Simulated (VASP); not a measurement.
LiRh: single point with PBEsol

Crystal: LiRh.

```
Li Rh
1.0
     2.44012    0.00000    0.00000
    -1.22006    2.11320    0.00000
     0.00000    0.00000    4.15354
Li Rh
1 1
Direct
  0.00000 0.00000 0.50000
  0.66667 0.33333 0.00000
```

The cell comes from a database or a generator and needn't be the stable form of this composition.

The cell isn't the ideal one: strain -0.080 along x and y, -0.040 along z, atoms carried along.

* Program: VASP 6.6.1
* Task: single point
* Functional: PBEsol
* Potentials or basis: VASP PAW PBE potentials, release 64 (Li_sv, Rh_pv)
* Cutoff: 520 eV
* k mesh: 21 × 21 × 12
* Occupations: gaussian, width 0.15 eV
* Spin: no spin polarisation

```
Band gap on the k mesh : none (metal or under the smearing width)
```

Levels at points of the mesh, in eV from the Fermi level:
```
           k point  band 5  band 6  band 7  band 8  band 9  band 10  band 11  band 12  band 13  band 14
(0.00, 0.00, 0.00)   -7.17   -4.91   -2.98   -2.98   -0.07     0.45     0.45     8.49    18.08    20.78
(0.00, 0.00, 0.50)   -7.07   -3.71   -2.97   -2.97   -2.55     0.42     0.42    12.38    16.32    18.16
```

Wall time 64 s on 1 thread of Intel(R) Xeon(R) Platinum 8259CL CPU @ 2.50GHz (Skylake/Cascade Lake), on a shared host, peak memory 0.22 GiB.
